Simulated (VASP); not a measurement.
K3ScBr6:

```
K Sc Br
1.0
     0.00000    5.69842    5.69842
     5.69842    0.00000    5.69842
     5.69842    5.69842    0.00000
K Sc Br
3 1 6
Direct
  0.75000 0.75000 0.75000
  0.25000 0.25000 0.25000
  0.50000 0.50000 0.50000
  0.00000 0.00000 0.00000
  0.76852 0.23148 0.23148
  0.23148 0.23148 0.76852
  0.23148 0.76852 0.76852
  0.23148 0.76852 0.23148
  0.76852 0.23148 0.76852
  0.76852 0.76852 0.23148
```

The cell comes from a database or a generator and needn't be the stable form of this composition.

| Quantity | Value |
| --- | --- |
| Program | VASP 6.6.1 |
| Task | relaxation of cell and atoms |
| Functional | PBE |
| Potentials or basis | VASP PAW PBE potentials, release 64 (K_sv, Sc_sv, Br) |
| Cutoff | 600 eV |
| k mesh | 4 × 4 × 4 |
| Occupations | gaussian, width 0.02 eV |
| Spin | no spin polarisation |

At the start: pressure 0.6 GPa; volume 37.01 Å³/atom.

Where does the relaxation end?

Over 5 steps the energy falls by 2.5 meV/atom and the volume is 38.41 Å³/atom (+3.8 %); space group Fm-3m (No. 225, to 0.05 Å).

The path:
```
step  energy change (eV)  largest force (eV/Å)  pressure (GPa)  volume (Å³)
   1              0.0000                0.0092            0.58       370.08
   2             -0.0169                0.0917            0.16       377.35
   3             -0.0186                0.1267           -0.01       380.58
   4             -0.0227                0.0791           -0.01       381.91
   5             -0.0254                0.0001            0.01       384.13
```

Final structure:
```yaml
crystal:
  lattice:
    - [0.00000, 5.76966, 5.76966]
    - [5.76966, 0.00000, 5.76966]
    - [5.76966, 5.76966, 0.00000]
  atoms:
    - { symbol: K, position: [0.75000, 0.75000, 0.75000] }
    - { symbol: K, position: [0.25000, 0.25000, 0.25000] }
    - { symbol: K, position: [0.50000, 0.50000, 0.50000] }
    - { symbol: Sc, position: [0.00000, 0.00000, 0.00000] }
    - { symbol: Br, position: [0.77014, 0.22986, 0.22986] }
    - { symbol: Br, position: [0.22986, 0.22986, 0.77014] }
    - { symbol: Br, position: [0.22986, 0.77014, 0.77014] }
    - { symbol: Br, position: [0.22986, 0.77014, 0.22986] }
    - { symbol: Br, position: [0.77014, 0.22986, 0.77014] }
    - { symbol: Br, position: [0.77014, 0.77014, 0.22986] }
```

Cost: the PBE cell relaxation behind this (10 atoms in its input) needed 38 min of wall time on one MPI rank of AMD EPYC 9R45 (Zen 5). Command: `mpirun -np 1 vasp_std > vasp.out`. The host was shared, so the time is rough.
